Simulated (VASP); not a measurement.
**A vacancy on the Ga site in a supercell of Gallium**

Aim: the formation energy and local structure of a vacancy on the Ga site in Gallium. The start is a cell from a database of measured crystal structures.

Method: PBE; plane waves and PAW (Ga), in VASP 6.6.1.

**1. The host crystal**

The structure is orthorhombic, space group Cmce (No. 64). The conventional cell has a = 4.523 Å, b = 7.661 Å, c = 4.524 Å, α = 90.00°, β = 90.00°, γ = 90.00°. Ga has 5 Ga at 2.48 to 2.73 Å nearest.

**2. The host at zero pressure**

The later steps need the crystal at this functional's own lattice; a raised cutoff keeps the stress reliable while the cell changes.

INCAR reads:

```
SYSTEM = Ga
PREC = Accurate
ENCUT = 350
EDIFF = 1E-06
NELM = 120
ISMEAR = 1
SIGMA = 0.15
LREAL = .FALSE.
ALGO = Normal
GGA = PE
NBANDS = 12
LORBIT = 11
LWAVE = .FALSE.
LCHARG = .FALSE.
KPAR = 4
LASPH = .TRUE.
IBRION = 2
NSW = 40
ISIF = 3
EDIFFG = -0.02
POTIM = 0.4
```

POSCAR reads:

```
Ga
1.0
    2.2615000000     -3.8305000000      0.0000000000
    2.2615000000      3.8305000000      0.0000000000
    0.0000000000      0.0000000000      4.5240000000
Ga
4
Direct
    0.3451000000      0.6549000000      0.4190000000
    0.1549000000      0.8451000000      0.9190000000
    0.6549000000      0.3451000000      0.5810000000
    0.8451000000      0.1549000000      0.0810000000
```

KPOINTS reads:

```
Automatic mesh
0
Gamma
6 6 5
0 0 0
```

The projector-augmented-wave data sets are Ga (PBE family, release 64).

Started as:

```console
> mpirun -np 4 vasp_std
```

The program printed:

```text
[banner, memory and clock lines left out]
running    4 mpi-ranks, on    1 nodes
 distrk:  each k-point on    1 cores,    4 groups
 distr:  one band on    1 cores,    1 groups

 POSCAR found type information on POSCAR Ga
 POSCAR found :  1 types and       4 ions
 LDA part: xc-table for (Slater+PW92), standard interpolation
 POSCAR, INCAR and KPOINTS ok, starting setup
 FFT: planning ... GRIDC
 FFT: planning ... GRID_SOFT
 FFT: planning ... GRID
 WAVECAR not read
 entering main loop
       N       E                     dE             d eps       ncg     rms          rms(c)
DAV:   1     0.184108239720E+02    0.18411E+02   -0.33838E+03   936   0.574E+02
DAV:   2    -0.104952043945E+02   -0.28906E+02   -0.27532E+02  1180   0.887E+01
DAV:   3    -0.117338232071E+02   -0.12386E+01   -0.12234E+01  1212   0.189E+01
DAV:   4    -0.117415647586E+02   -0.77416E-02   -0.77266E-02  1084   0.142E+00
DAV:   5    -0.117415973312E+02   -0.32573E-04   -0.32570E-04  1200   0.786E-02    0.485E+00
DAV:   6    -0.116689350693E+02    0.72662E-01   -0.10549E-02  1072   0.998E-01    0.284E+00
DAV:   7    -0.116238278347E+02    0.45107E-01   -0.26845E-02  1016   0.152E+00    0.231E-01
DAV:   8    -0.116240338681E+02   -0.20603E-03   -0.75228E-04  1184   0.169E-01    0.323E-02
DAV:   9    -0.116240515115E+02   -0.17643E-04   -0.45517E-05  1112   0.463E-02    0.100E-02
DAV:  10    -0.116240526798E+02   -0.11683E-05   -0.74659E-06  1172   0.161E-02    0.232E-03
DAV:  11    -0.116240530061E+02   -0.32631E-06   -0.86561E-07   624   0.540E-03
   1 F= -.11624053E+02 E0= -.11623072E+02  d E =-.116241E+02
 curvature:   0.00 expect dE= 0.000E+00 dE for cont linesearch  0.000E+00
 trial: gam= 0.00000 g(F)=  0.424E-03 g(S)=  0.395E-01 ort = 0.000E+00 (trialstep = 0.100E+01)
 search vector abs. value=  0.399E-01
 bond charge predicted
       N       E                     dE             d eps       ncg     rms          rms(c)
DAV:   1    -0.116548295243E+02   -0.30777E-01   -0.25832E-01  1000   0.260E+00    0.471E-01
DAV:   2    -0.116504777598E+02    0.43518E-02   -0.49208E-03  1112   0.481E-01    0.261E-01
DAV:   3    -0.116478290772E+02    0.26487E-02   -0.37846E-03   984   0.334E-01    0.646E-02
DAV:   4    -0.116478441825E+02   -0.15105E-04   -0.65034E-05  1120   0.522E-02    0.370E-02
DAV:   5    -0.116478480168E+02   -0.38343E-05   -0.11763E-05  1052   0.199E-02    0.378E-03
DAV:   6    -0.116478483846E+02   -0.36779E-06   -0.54412E-07   572   0.461E-03
   2 F= -.11647848E+02 E0= -.11647216E+02  d E =-.237954E-01
[...]
3 F= -.11649074E+02 E0= -.11648513E+02  d E =-.250207E-01
[...]
4 F= -.11649079E+02 E0= -.11648513E+02  d E =-.250264E-01
[...]
5 F= -.11649719E+02 E0= -.11649273E+02  d E =-.640041E-03
[...]
6 F= -.11650851E+02 E0= -.11650841E+02  d E =-.177163E-02
[...]
7 F= -.11650873E+02 E0= -.11650919E+02  d E =-.179325E-02
 curvature:  -2.34 expect dE=-0.957E-03 dE for cont linesearch -0.108E-04
 trial: gam= 0.70852 g(F)=  0.287E-03 g(S)=  0.122E-03 ort =-0.552E-04 (trialstep = 0.184E+01)
 search vector abs. value=  0.662E-03
 bond charge predicted
       N       E                     dE             d eps       ncg     rms          rms(c)
DAV:   1    -0.116509917823E+02   -0.11925E-03   -0.12181E-02  1072   0.566E-01    0.473E-02
DAV:   2    -0.116510513949E+02   -0.59613E-04   -0.73254E-04  1080   0.144E-01    0.208E-02
DAV:   3    -0.116510462618E+02    0.51331E-05   -0.62149E-06  1100   0.150E-02    0.844E-03
DAV:   4    -0.116510457590E+02    0.50281E-06   -0.19792E-06   712   0.832E-03
   8 F= -.11651046E+02 E0= -.11651068E+02  d E =-.173078E-03
 trial-energy change:   -0.000173  1 .order   -0.000170   -0.000681    0.000341
 step:   1.2275(harm=  1.2275)  dis= 0.00273  next Energy=   -11.651099 (dE=-0.227E-03)
 reached required accuracy - stopping structural energy minimisation
```

It took 13 s on 4 MPI ranks of Intel Xeon 6975P-C (Granite Rapids), shared host; peak memory 0.64 GiB.

Lines that name or quote the potential files are left out of all logs, and their timing lines are given in words.

From OUTCAR (step 2):

```text
ion  position               nearest neighbor table
   1  0.345  0.655  0.419-   3 2.48   2 2.69   2 2.69   4 2.73   4 2.73   3 2.79   3 2.79
   2  0.155  0.845  0.919-   4 2.48   1 2.69   1 2.69   3 2.73   3 2.73   4 2.79   4 2.79
   3  0.655  0.345  0.581-   1 2.48   4 2.69   4 2.69   2 2.73   2 2.73   1 2.79   1 2.79
   4  0.845  0.155  0.081-   2 2.48   3 2.69   3 2.69   1 2.73   1 2.73   2 2.79   2 2.79

  LATTYP: Found a base centered orthorhombic cell.
 ALAT       =     4.5230000000
 B/A-ratio  =     1.6937873093
 C/A-ratio  =     1.0002210922

 Subroutine GETGRP returns: Found  8 space group operations
 (whereof  4 operations were pure point group operations)

The static configuration has the point symmetry C_2h.
 The point group associated with its full space group is D_2h.

 Found     39 irreducible k-points:

   k-points           NKPTS =     39   k-points in BZ     NKDIM =     39   number of bands    NBANDS=     12

   dimension x,y,z NGX =    28 NGY =   28 NGZ =   28
   dimension x,y,z NGXF=    56 NGYF=   56 NGZF=   56

   ENCUT  =  350.0 eV  25.72 Ry    5.07 a.u.   6.79  6.79  6.90*2*pi/ulx,y,z

   NELECT =      12.0000    total number of electrons

 k-points in reciprocal lattice and weights: Automatic mesh
   0.00000000  0.00000000  0.00000000       0.006
   0.16666667  0.00000000  0.00000000       0.022
   0.33333333 -0.00000000  0.00000000       0.022
   0.50000000 -0.00000000  0.00000000       0.011
   0.16666667  0.16666667  0.00000000       0.011
   0.33333333  0.16666667  0.00000000       0.022
   0.50000000  0.16666667  0.00000000       0.022
  -0.33333333  0.16666667  0.00000000       0.022
  -0.16666667  0.16666667  0.00000000       0.011
[...]
-0.33333333  0.33333333  0.40000000       0.022
   0.50000000  0.50000000  0.40000000       0.011

 average (electrostatic) potential at core
       1 -15.4891       2 -15.4891       3 -15.4891       4 -15.4891

 E-fermi :   1.9758

 k-point     1 :       0.0000    0.0000    0.0000
  band No.  band energies     occupation
    ...
      2      -2.1794      2.00000
      3      -1.4953      2.00000
      4      -0.0001      2.00000
      5       0.3636      2.00000
      6       1.4690      2.00002
      7       2.8982     -0.00000
      8       2.9923     -0.00000
      9       3.1332     -0.00000
     10       6.7769      0.00000
     11       7.2273      0.00000
    ...

 k-point     2 :       0.1667    0.0000    0.0000
  band No.  band energies     occupation
    ...
      2      -2.5836      2.00000
      3      -1.6925      2.00000
      4      -1.3509      2.00000
      5       0.8092      2.00000
      6       1.4844      2.00004
      7       2.5703     -0.00000
      8       4.0394     -0.00000
      9       5.1771      0.00000
     10       5.6141      0.00000
     11       5.8772      0.00000
    ...

 k-point     3 :       0.3333   -0.0000    0.0000
  band No.  band energies     occupation
    ...
      2      -4.5818      2.00000
      3      -1.5877      2.00000
      4      -1.1816      2.00000
      5       0.4649      2.00000
      6       0.8789      2.00000
      7       3.5680     -0.00000
      8       3.7423     -0.00000
      9       4.7831     -0.00000
     10       5.8831      0.00000
     11       7.0967      0.00000
    ...

  Total       -0.0756237     -0.0008319      0.0657979      0.0000000      0.0000000      0.0000000
  in kB       -1.4764823     -0.0162428      1.2846414      0.0000000      0.0000000      0.0000000
  external PRESSURE =      -0.0693612 kB  Pullay stress =       0.0000000 kB

  energy-cutoff  :      350.00
  volume of cell :       82.06
      direct lattice vectors                 reciprocal lattice vectors
     2.318203121 -3.862759345  0.000000000     0.215684293 -0.129441147  0.000000000
     2.318203121  3.862759345 -0.000000000     0.215684293  0.129441147  0.000000000
     0.000000000  0.000000000  4.582065959     0.000000000  0.000000000  0.218242166

 POSITION                                       TOTAL-FORCE (eV/Angst)
 -----------------------------------------------------------------------------------
      2.31820      1.20790      1.91984         0.000000     -0.009672     -0.008079
      2.31820      2.65486      4.21087         0.000000      0.009672     -0.008079
      2.31820     -1.20790      2.66223         0.000000      0.009672      0.008079
      2.31820     -2.65486      0.37120         0.000000     -0.009672      0.008079
 -----------------------------------------------------------------------------------
    total drift:                               -0.000000      0.000000      0.000000

  FREE ENERGIE OF THE ION-ELECTRON SYSTEM (eV)
  ---------------------------------------------------
  free  energy   TOTEN  =       -11.6510457590 eV

  energy  without entropy=      -11.6511125991  energy(sigma->0) =      -11.65106804

 reached required accuracy - stopping structural energy minimisation

 total charge
# of ion       s       p       d       tot
------------------------------------------
    1        1.169   0.998   0.074   2.241
    2        1.169   0.998   0.074   2.241
    3        1.169   0.998   0.074   2.241
    4        1.169   0.998   0.074   2.241
--------------------------------------------------
tot          4.678   3.992   0.297   8.966

[... 3 further parts left out ...]
```

CONTCAR:

```
Ga
   1.00000000000000
     2.3182031208737799   -3.8627593446767432    0.0000000000000000
     2.3182031208737799    3.8627593446767432   -0.0000000000000000
     0.0000000000000000    0.0000000000000000    4.5820659588651891
  Ga
     4
Direct
     0.3436478608396321    0.6563521391603679    0.4189895193148828
     0.1563521391603679    0.8436478608396321    0.9189895193148827
     0.6563521391603679    0.3436478608396321    0.5810104806851173
     0.8436478608396321    0.1563521391603679    0.0810104806851172
```

The k-mesh is coarse for a metal. The data set Ga keeps the semicore shell frozen, which is cheaper and a little less accurate. The run keeps the 8 symmetry operations of its start, so it cannot find a distortion of lower symmetry.

Step by step:

```csv
step,energy less that of the first step (eV),largest force (eV/Å),pressure (GPa),volume (Å³)
1,0.0000,0.0524,2.38,78.38
2,-0.0238,0.0278,0.50,81.06
3,-0.0250,0.0233,-0.03,81.91
4,-0.0250,0.0236,0.02,81.83
5,-0.0257,0.0272,0.01,81.89
6,-0.0268,0.0403,-0.02,82.04
7,-0.0268,0.0431,-0.04,82.08
8,-0.0270,0.0126,-0.01,82.06
```

```csv
"conventional cell, symmetrised",before,after,change
a (Å),4.523,4.636,+2.5 %
b (Å),7.661,7.726,+0.8 %
c (Å),4.524,4.582,+1.3 %
volume (Å³/atom),19.59,20.52,+4.7 %
```

The atoms that moved most (Å, as changes of fractional coordinates times the final cell):

```csv
atom,dx,dy,dz,length
Ga2,0.000,-0.011,0.000,0.011
Ga3,0.000,-0.011,0.000,0.011
Ga1,0.000,0.011,0.000,0.011
Ga4,0.000,0.011,0.000,0.011
```

Final coordinates:

```xyz
4
Lattice="2.3182 -3.8628 0.0000 2.3182 3.8628 0.0000 0.0000 0.0000 4.5821" Properties=species:S:1:pos:R:3 pbc="T T T"
Ga    2.3182    1.2079    1.9198
Ga    2.3182    2.6549    4.2109
Ga    2.3182   -1.2079    2.6622
Ga    2.3182   -2.6549    0.3712
```

Numbers from this step:

```
electronic cycles                               : 42
electrons                                       : 12
free energy (TOTEN)                             : -11.65 eV
Fermi energy                                    : 1.976 eV
labelled metallic, from the levels on this mesh : yes
```

The run ended after 8 ionic steps, 0.027 eV below its first step, once forces and stress met EDIFFG = -0.02.

(Part 1 of 3 ends here.)

[Lines on the potential files, build, host, timing and source positions are cut from VASP's logs without a mark.]

[Logs are printed without paths, hosts, clocks, repeated set-up lines and the standing remarks that a program may print on its own settings, such as how far it seeks lower states.]

[Hosts, paths, dates, database ids (printed as entryN), source tags and the programs' standing remarks are cut or masked in the printed files.]

[In band tables of VASP the shares of atoms and orbitals are scaled to a sum of 1 inside the atoms' spheres.]

[Runs that stopped without an error message from VASP are left out.]
